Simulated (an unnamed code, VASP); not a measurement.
# Sn16O31 (V_O1) in two plane-wave programs, part 2 of 2

Aim: how closely do two programs agree when they are given the same cell, functional and k mesh? Of the first pair: The structure shown is the start of the unnamed-code relaxation below; VASP solves that cell, so the two are compared at the walk's first step.

VASP 6.6.1 and the unnamed code.

So far. Step 3 (VASP: single point, r2SCAN, start cell, pair 1): The run ends at a pressure of 8.32 GPa, with forces up to 1.9 eV/Å.

**5. The unnamed code: relaxation, r2SCAN**

This run makes the geometry at which the two programs are then compared.

The structure compared here is the end of the unnamed-code relaxation.

This is the run of step 2 again, met here at its other cell.

**6. VASP: single point, r2SCAN, relaxed atoms in a fixed cell, pair 2**

The same cell, functional and mesh now go to VASP, with its own data sets.

File INCAR:

```
SYSTEM = Sn16O31
PREC = Accurate
ENCUT = 580
EDIFF = 1E-06
NELM = 200
ISMEAR = 0
SIGMA = 0.01
LREAL = Auto
ALGO = Normal
METAGGA = R2SCAN
LASPH = .TRUE.
NELECT = 411
NBANDS = 240
ISPIN = 2
MAGMOM = 0.01 0.01 0.01 0.01 0.01 0.01 0.01 0.01 0.01 0.01 0.01 0.01 0.01 0.01 0.04 0.01 0.02 0 0.01 0.02 0.01 0.02 0.02 0 0.01 0.01 0.01 0.01 0.01 0.01 0.01 0.01 0.01 0.01 0.01 0.01 0.01 0.01 0.01 0.02 0 0.02 0.01 0.02 0.01 0.02 0
LORBIT = 11
LWAVE = .FALSE.
LCHARG = .FALSE.
ISIF = 2
ISYM = 0
NUPDOWN = 1
GGA_COMPAT = .FALSE.
LMIXTAU = .TRUE.
NCORE = 2
```

File POSCAR:

```
Sn16O31
1.0
    0.0000000000      9.5211431000      6.4012401800
    9.5179366800      0.0000000000      6.4012401800
    4.7589683400      4.7605715500      0.0000000000
Sn O
16 31
Direct
    0.1247047746      0.1255415341      0.2505343347
    0.3773631513      0.3782003496      0.7444438795
    0.9987250115      0.9995835564      0.0025156424
    0.2489898805      0.2498313960      0.5024543155
    0.1230909512      0.6249602341      0.2529554010
    0.3733398521      0.8752130330      0.7524733273
    0.9987227102      0.4995882363      0.0037300715
    0.2466157478      0.7517086545      0.5021929297
    0.6241172202      0.1239322801      0.2529607704
    0.8743662645      0.3741810369      0.7524636241
    0.4987306080      0.9995823142      0.0037401545
    0.7508953252      0.2474107576      0.5022032012
    0.6201767183      0.6210048400      0.2586317479
    0.8728113945      0.8736372587      0.7543087690
    0.4987241020      0.4995614507      0.9818642853
    0.7484801203      0.7493099219      0.5033949852
    0.9987542522      0.4995406388      0.3080114440
    0.2511911307      0.2519461766      0.8045830180
    0.2207795756      0.0278651272      0.7530276311
    0.4706410383      0.2751528003      0.2515500252
    0.0270281434      0.2216344180      0.7531353305
    0.2743175933      0.4714789742      0.2516412125
    0.2498362498      0.2506973658      0.1939366592
    0.4987191308      0.9995823689      0.6982673750
    0.9987723255      0.9995689005      0.3086704170
    0.2483886091      0.7499317756      0.8079389778
    0.2217544969      0.5296641767      0.7518764726
    0.4686811803      0.7765293733      0.2580850428
    0.0255353620      0.7216296659      0.7539683355
    0.2766956514      0.9727825102      0.2516359775
    0.2480048489      0.7502997667      0.1971392356
    0.4987769261      0.4995547856      0.2944290313
    0.7491826449      0.2491281003      0.8079462136
    0.7207809714      0.0263404562      0.7538909965
    0.9719601284      0.2775494747      0.2515012873
    0.5288467472      0.2226042765      0.7519722342
    0.7756812870      0.4694867887      0.2582313274
    0.7494204215      0.2488868932      0.1971354399
    0.9987200177      0.9996262835      0.6967829292
    0.4987559480      0.9995377322      0.3080174437
    0.7464328612      0.7471807782      0.8140030374
    0.7231447367      0.5276653139      0.7464981768
    0.9704490347      0.7775319021      0.2536100990
    0.5268303039      0.7239805208      0.7466140869
    0.7766762938      0.9712780022      0.2537705826
    0.7476102061      0.7484793032      0.1982921204
    0.9986847247      0.4996155758      0.6982604326
```

File KPOINTS:

```
Points of the shifted mesh
1
Reciprocal
 0.2500000000  0.2500000000  0.2500000000 1
```

PAW data sets: Sn_d and O (PBE family, release 64).

Run with:

```console
mpirun -np 8 vasp_std
```

Output:

```text
[banner, memory and clock lines left out]
running    8 mpi-ranks, on    1 nodes
[...]
[... a notice as in an earlier step ...]

 LDA part: xc-table for (None), standard interpolation
 POSCAR, INCAR and KPOINTS ok, starting setup
[...]
entering main loop
       N       E                     dE             d eps       ncg     rms          rms(c)
DAV:   1     0.906661323921E+04    0.90666E+04   -0.17314E+05   992   0.296E+03
DAV:   2     0.172185933462E+04   -0.73448E+04   -0.70414E+04   960   0.948E+02
DAV:   3    -0.477903912648E+03   -0.21998E+04   -0.20769E+04  1000   0.374E+02
DAV:   4    -0.791965863123E+03   -0.31406E+03   -0.30722E+03  1120   0.147E+02
DAV:   5    -0.807016514775E+03   -0.15051E+02   -0.14829E+02  1144   0.321E+01BRMIX: very serious problems
 the old and the new charge density differ
 old charge density:   410.00000 new  411.00000
    0.436E+01
DAV:   6    -0.710698413428E+03    0.96318E+02   -0.13004E+02  1424   0.674E+01    0.193E+01
DAV:   7    -0.659409387965E+03    0.51289E+02   -0.27327E+01  1376   0.214E+01    0.928E+00
DAV:   8    -0.696612234855E+03   -0.37203E+02   -0.10265E+01  1264   0.150E+01    0.491E+00
DAV:   9    -0.653726545147E+03    0.42886E+02   -0.63352E+00  1168   0.804E+00    0.185E+00
[...]
DAV:  20    -0.658210911990E+03   -0.22794E-03   -0.43027E-05  1008   0.211E-02    0.289E-03
DAV:  21    -0.658210931895E+03   -0.19905E-04   -0.78527E-06   960   0.112E-02    0.198E-03
DAV:  22    -0.658210932589E+03   -0.69412E-06   -0.15911E-06   696   0.486E-03
   1 F= -.65821093E+03 E0= -.65821093E+03  d E =-.964157E-18  mag=     1.0000
```

Parts of OUTCAR (step 6):

```text
  Total       23.7265573     23.6454454     26.9953845     -4.0863348     -0.0073788     -0.0114529
  in kB       65.5313753     65.3073490     74.5596866    -11.2862197     -0.0203799     -0.0316323
  external PRESSURE =      68.4661370 kB  Pullay stress =       0.0000000 kB

 POSITION                                       TOTAL-FORCE (eV/Angst)
 -----------------------------------------------------------------------------------
      2.38718      2.38002      1.60189        -0.012270     -0.007774      0.004703
      7.14247      7.13691      4.83654         0.034887      0.038048      0.072195
      9.52594      9.52098     12.79165         0.001834      0.000432      0.002312
      4.76904      4.76264      3.19307         0.008207      0.007290      0.009027
      7.15214      2.37618      4.78846        -0.008642      0.006509      0.000362
     11.91122      7.13683      7.99229        -0.007042      0.010872      0.004038
      4.77280      9.52674      9.59105        -0.000014      0.001890      0.004396
      9.54464      4.73879      6.39051         0.001438     -0.002951     -0.002549
      2.38341      7.14655      4.78844         0.004119     -0.007638      0.000690
      7.14238     11.90712      7.99225         0.010615     -0.000843      0.007615
      9.53176      4.76629      9.59106        -0.000282      0.001170      0.003708
      4.74481      9.54016      6.39040         0.002599     -0.002863     -0.001976
      7.14151      7.13603      7.94510         0.026913      0.034513     -0.080167
     11.90496     11.90110     11.17944        -0.003759     -0.003794     -0.001174
[...]
-----------------------------------------------------------------------------------
    total drift:                               -0.021133      0.015825      0.000235

  FREE ENERGIE OF THE ION-ELECTRON SYSTEM (eV)
  ---------------------------------------------------
  free  energy   TOTEN  =      -658.2109325895 eV

  energy  without entropy=     -658.2109325895  energy(sigma->0) =     -658.21093259

 magnetization (x)
# of ion       s       p       d       tot
------------------------------------------
    1        0.019   0.001   0.000   0.020
    2        0.012   0.011   0.004   0.028
    3        0.023   0.002   0.000   0.025
    4        0.021   0.002   0.000   0.024
    5        0.025   0.001   0.001   0.027
    6        0.025   0.001   0.001   0.027
    7        0.014   0.001   0.001   0.016
    8        0.020   0.002   0.000   0.022
    9        0.025   0.001   0.001   0.027
   10        0.025   0.001   0.001   0.027
   11        0.014   0.001   0.001   0.016
   12        0.020   0.002   0.000   0.022
   13        0.012   0.011   0.004   0.028
[...]
--------------------------------------------------
tot          0.494   0.293   0.021   0.808

[... 1 part as in an earlier step ...]

[... 1 further part left out ...]
```

The run ends at a pressure of 6.85 GPa, with forces up to 0.091 eV/Å.

**7. Comparison**

What differs besides the data sets and the points named for the pairs above, as far as they apply: site moments are counted in spheres of each program's own size. Total energies have different zeros and are not compared.

Both answers:

```tsv
quantity	unnamed code	VASP	difference
total moment, fixed by the input (μB)	1.00	1.00	0.00
moment on Sn15 (μB)	0.04	0.12	-0.08
```

The largest component of a force difference here is 76 meV/Å. The cell carries a charge of -1 e against a uniform background, so its pressure also hangs on how the neutralising background is counted, and in a defect's cell a gap may be the spacing between its levels.

**8. Results**

```json
{"r.m.s. force difference (single point, r2SCAN, start cell, pair 1)": "4.1 % of the r.m.s. force", "r.m.s. force difference (single point, r2SCAN, relaxed atoms in a fixed cell, pair 2)": "17 meV/Å"}
```

In words: The r.m.s. force difference is 17 meV/Å (single point, r2SCAN, relaxed atoms in a fixed cell, pair 2), beyond the 12 meV/Å picked in this series as the mark of a large difference. What causes the difference of the single point, r2SCAN, start cell, pair 1 pair stays open here. What causes the difference of the single point, r2SCAN, relaxed atoms in a fixed cell, pair 2 pair stays open here. Such differences can come from data sets, numerical settings and the points named under the comparisons, not from the functional's error against experiment.

[Lines on the potential files, build, host, timing and source positions are cut from VASP's logs without a mark.]

[Logs are printed without paths, hosts, clocks, repeated set-up lines and the standing remarks that a program may print on its own settings, such as how far it seeks lower states.]

[Hosts, paths, dates, database ids (printed as entryN), source tags and the programs' standing remarks are cut or masked in the printed files.]

[VASP runs that did not converge can be left out without a line of their own.]
